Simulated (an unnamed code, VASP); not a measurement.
# Cross-check of Te2W between VASP and the unnamed code, part 2 of 2

One calculation is typed for both programs; each brings its own data sets. How far apart do they land? Of the first pair: The structure shown is the start of the unnamed-code relaxation below; VASP solves that cell, so the two are compared at the walk's first step.

VASP 6.6.1 and the unnamed code.

So far: Starting point; the unnamed code: relaxation, PBEsol with D3(BJ); VASP: single point, PBEsol with D3(BJ), start cell, pair 1.

**3. VASP: single point, PBEsol with D3(BJ), start cell, pair 1 (continued)**

Level of this step: PBEsol with D3(BJ), no spin polarisation; plane waves and PAW (Te, W) (VASP).

Numbers of over 12 decimals in the logs are rounded to 6 here.

From OUTCAR (step 3):

```text
ion  position               nearest neighbor table
   1  0.667  0.333  0.597-   3 2.73   3 2.73   3 2.73   2 3.59
   2  0.667  0.333  0.403-   3 2.73   3 2.73   3 2.73   1 3.59
   3  0.333  0.667  0.500-   1 2.73   2 2.73   1 2.73   2 2.73   1 2.73   2 2.73

  LATTYP: Found a hexagonal cell.
 ALAT       =     3.5615470000
 C/A-ratio  =     5.2189506414

 Subroutine GETGRP returns: Found 12 space group operations
 (whereof 12 operations were pure point group operations)

The static configuration has the point symmetry D_3h.

 Found      7 irreducible k-points:

   k-points           NKPTS =      7   k-points in BZ     NKDIM =      7   number of bands    NBANDS=     15

   dimension x,y,z NGX =    28 NGY =   28 NGZ =  140
   dimension x,y,z NGXF=    56 NGYF=   56 NGZF=  280

   ENCUT  =  520.0 eV  38.22 Ry    6.18 a.u.   6.62  6.62 34.56*2*pi/ulx,y,z

   NELECT =      18.0000    total number of electrons

 k-points in reciprocal lattice and weights: Automatic mesh
   0.00000000  0.00000000  0.00000000       0.028
   0.16666667  0.00000000  0.00000000       0.167
   0.33333333  0.00000000  0.00000000       0.167
   0.50000000 -0.00000000  0.00000000       0.083
   0.16666667  0.16666667  0.00000000       0.167
   0.33333333  0.16666667  0.00000000       0.333
   0.33333333  0.33333333  0.00000000       0.056

 average (electrostatic) potential at core
       1 -94.3977       2 -94.3977       3 -45.7531

 E-fermi :   0.0247

 k-point     1 :       0.0000    0.0000    0.0000
  band No.  band energies     occupation
    ...
      5      -2.3565      2.00000
      6      -2.3378      2.00000
      7      -1.4241      2.00000
      8      -1.4241      2.00000
      9      -0.9226      2.00000
     10       2.6052      0.00000
     11       2.6052      0.00000
     12       2.8969      0.00000
     13       2.8969      0.00000
     14       3.5726      0.00000
    ...

 k-point     2 :       0.1667    0.0000    0.0000
  band No.  band energies     occupation
    ...
      5      -2.9448      2.00000
      6      -2.0435      2.00000
      7      -1.9143      2.00000
      8      -1.4723      2.00000
      9      -1.0524      2.00000
     10       1.5528      0.00000
     11       1.8469      0.00000
     12       2.2385      0.00000
     13       2.9919      0.00000
     14       4.1360      0.00000
    ...

 k-point     3 :       0.3333    0.0000    0.0000
  band No.  band energies     occupation
    ...
      5      -4.3313      2.00000
      6      -2.6552      2.00000
      7      -2.0368      2.00000
      8      -1.6022      2.00000
      9      -1.3685      2.00000
     10       1.1850      0.00000
     11       1.4144      0.00000
     12       2.3773      0.00000
     13       3.4164      0.00000
     14       4.2090      0.00000
    ...

 Edisp (eV)   -1.02066

  Total      -2.77172    -2.77172    -0.95666    -0.00000     0.00000    -0.00000
  in kB     -21.74853   -21.74853    -7.50654    -0.00000     0.00000    -0.00000
  external pressure =      -17.00 kB  Pullay stress =        0.00 kB

  energy-cutoff  :      520.00
  volume of cell :      204.19
      direct lattice vectors                 reciprocal lattice vectors
     3.561547000  0.000000000  0.000000000     0.280776865  0.162106562  0.000000000
    -1.780773000  3.084390000  0.000000000     0.000000000  0.324213216  0.000000000
     0.000000000  0.000000000 18.587538000     0.000000000  0.000000000  0.053799487

 POSITION                                       TOTAL-FORCE (eV/Angst)
 -----------------------------------------------------------------------------------
      1.78077      1.02813     11.08754         0.000000     -0.000000     -0.258948
      1.78077      1.02813      7.50000         0.000000     -0.000000      0.258948
     -0.00000      2.05626      9.29377        -0.000000      0.000000      0.000000
 -----------------------------------------------------------------------------------
    total drift:                                0.000399     -0.000001      0.000000

  FREE ENERGIE OF THE ION-ELECTRON SYSTEM (eV)
  ---------------------------------------------------
  free  energy   TOTEN  =       -22.0805993947 eV

  energy  without entropy=      -22.0805993947  energy(sigma->0) =      -22.08059939

 total charge
# of ion       s       p       d       tot
------------------------------------------
    1        1.380   1.990   0.065   3.435
    2        1.380   1.990   0.065   3.435
    3        0.506   0.513   4.153   5.173
--------------------------------------------------
tot          3.266   4.493   4.283  12.043

[... 3 further parts left out ...]
```

**4. Differences**

Known differences besides the potentials themselves: the data sets hold 46 valence electrons in the unnamed code (on its default PAW (the set named soft_2) files) and 18 in VASP; the cutoff is 420 eV in the unnamed code and 520 eV in VASP; the unnamed code makes its cores anew for this functional, VASP keeps those of its PBE data sets. Total energies have different zeros and are not compared.

Forces (eV/Å; atoms numbered as in POSCAR):

```csv
atom,"unnamed code x, y, z","VASP x, y, z"
Te1,"0.000, 0.000, -0.214","0.000, 0.000, -0.259"
Te2,"0.000, 0.000, 0.214","0.000, 0.000, 0.259"
W3,"0.000, 0.000, 0.000","0.000, 0.000, 0.000"
```

The forces differ by 21 meV/Å r.m.s., which is 17.3 % of the r.m.s. force of 0.122 eV/Å (both taken over all components). Where the cell holds vacuum, a pressure given here is an average over it and none of the material.

**5. The unnamed code: relaxation, PBEsol with D3(BJ)**

This run makes the geometry at which the two programs are then compared.

The structure compared here is the end of the unnamed-code relaxation.

This is the run of step 2 again, met here at its other cell.

**6. VASP: single point, PBEsol with D3(BJ), cell relaxed in part, pair 2**

The same cell, functional, mesh and smearing now go to VASP, with its own data sets.

INCAR reads:

```
SYSTEM = Te2W
PREC = Accurate
ENCUT = 600
EDIFF = 1E-06
NELM = 120
ISMEAR = -1
SIGMA = 0.02
LREAL = .FALSE.
ALGO = Normal
GGA = PS
IVDW = 12
NBANDS = 15
LASPH = .TRUE.
LORBIT = 11
LWAVE = .FALSE.
LCHARG = .FALSE.
ISIF = 2
GGA_COMPAT = .FALSE.
EFERMI = MIDGAP
```

POSCAR reads:

```
Te2W
1.0
    3.4517035792      0.0000000000      0.0000000000
   -1.7258517896      2.9892629859      0.0000000000
    0.0000000000      0.0000000000     18.5875381153
Te W
2 1
Direct
    0.6666666667      0.3333333333      0.5980455141
    0.6666666667      0.3333333333      0.4019544859
    0.3333333333      0.6666666667      0.5000000000
```

KPOINTS reads:

```
Automatic mesh
0
Gamma
6 6 1
0 0 0
```

The projector-augmented-wave data sets are Te and W (PBE family, release 64).

The run is started by

```
> mpirun -np 1 vasp_std
```

The log of the run:

```text
[banner, memory and clock lines left out]
running    1 mpi-ranks, on    1 nodes
[...]
[... a notice as in an earlier step ...]

 LDA part: xc-table for (Slater+PW92), standard interpolation
 POSCAR, INCAR and KPOINTS ok, starting setup
[...]
entering main loop
       N       E                     dE             d eps       ncg     rms          rms(c)
DAV:   1     0.109275624348E+03    0.10928E+03   -0.62336E+03   210   0.982E+02
DAV:   2    -0.108130026772E+02   -0.12009E+03   -0.11137E+03   313   0.164E+02
DAV:   3    -0.215451706777E+02   -0.10732E+02   -0.10596E+02   294   0.565E+01
DAV:   4    -0.218416385133E+02   -0.29647E+00   -0.29597E+00   298   0.112E+01
[...]
DAV:  20    -0.210817049825E+02   -0.25249E-05   -0.10842E-07   210   0.142E-03    0.220E-03
DAV:  21    -0.210817078657E+02   -0.28832E-05   -0.23824E-07   169   0.132E-03    0.439E-04
DAV:  22    -0.210817081418E+02   -0.27614E-06   -0.30341E-08   182   0.624E-04
   1 F= -.22165936E+02 E0= -.22165936E+02  d E =-.153194E-14
```

OUTCAR, selected parts (step 6):

```text
 Edisp (eV)   -1.08423

  Total      -0.16600    -0.16600    -0.12907     0.00000     0.00000     0.00000
  in kB      -1.38674    -1.38674    -1.07825     0.00000     0.00000     0.00000
  external pressure =       -1.28 kB  Pullay stress =        0.00 kB

 POSITION                                       TOTAL-FORCE (eV/Angst)
 -----------------------------------------------------------------------------------
      1.72585      0.99642     11.11619        -0.000000      0.000000     -0.028581
      1.72585      0.99642      7.47134         0.000000     -0.000000      0.028581
     -0.00000      1.99284      9.29377         0.000000      0.000000     -0.000000
 -----------------------------------------------------------------------------------
    total drift:                               -0.000000      0.000000      0.000000

  FREE ENERGIE OF THE ION-ELECTRON SYSTEM (eV)
  ---------------------------------------------------
  free  energy   TOTEN  =       -22.1659359549 eV

  energy  without entropy=      -22.1659359549  energy(sigma->0) =      -22.16593595

[... 1 part as in an earlier step ...]

[... 2 further parts left out ...]
[key lines of the parts left out:]
E-fermi :   0.5235
```

**7. Comparison**

What differs besides the data sets and the points named for the pairs above, as far as they apply: the data sets hold 46 valence electrons in the unnamed code (on its default PAW (the set named soft_2) files) and 18 in VASP; the cutoff is 420 eV in the unnamed code and 600 eV in VASP; the unnamed code's pressure holds a Pulay correction, VASP's none. Total energies have different zeros and are not compared.

Compared:

| quantity | unnamed code | VASP | difference |
| --- | --- | --- | --- |
| pressure (GPa) | -0.01 | -0.13 | +0.12 |
| gap on the k mesh (eV) | 1.319 | 1.321 | -0.002 |

The largest component of a force difference here is 41 meV/Å. A gap on the mesh is an upper bound, since the band edges may lie between its points; neither run holds spin-orbit coupling, which can move the band edges of a compound of W. Where the cell holds vacuum, a pressure given here is an average over it and none of the material.

**8. Outcome**

```yaml
r_m_s_force_difference_single_point_pbesol_with_d3_bj_start_cell_pair_1: 21 meV/Å
r_m_s_force_difference_single_point_pbesol_with_d3_bj_cell_relaxed_in_part_pair_2: 19 meV/Å
```

In words: The r.m.s. force difference is 21 meV/Å (single point, PBEsol with D3(BJ), start cell, pair 1), beyond the 12 meV/Å picked in this series as the mark of a large difference. The data sets hold unlike numbers of valence electrons (46 in the unnamed code and 18 in VASP), so part of the differences may come from the potentials. What causes the difference of the single point, PBEsol with D3(BJ), start cell, pair 1 pair stays open here. What causes the difference of the single point, PBEsol with D3(BJ), cell relaxed in part, pair 2 pair stays open here. How closely two codes agree says nothing of how well the functional describes the real material.

[Lines on the potential files, build, host, timing and source positions are cut from VASP's logs without a mark.]

[Logs are printed without paths, hosts, clocks, repeated set-up lines and the standing remarks that a program may print on its own settings, such as how far it seeks lower states.]

[Hosts, paths, dates, database ids (printed as entryN), source tags and the programs' standing remarks are cut or masked in the printed files.]

[VASP runs that did not converge can be left out without a line of their own.]
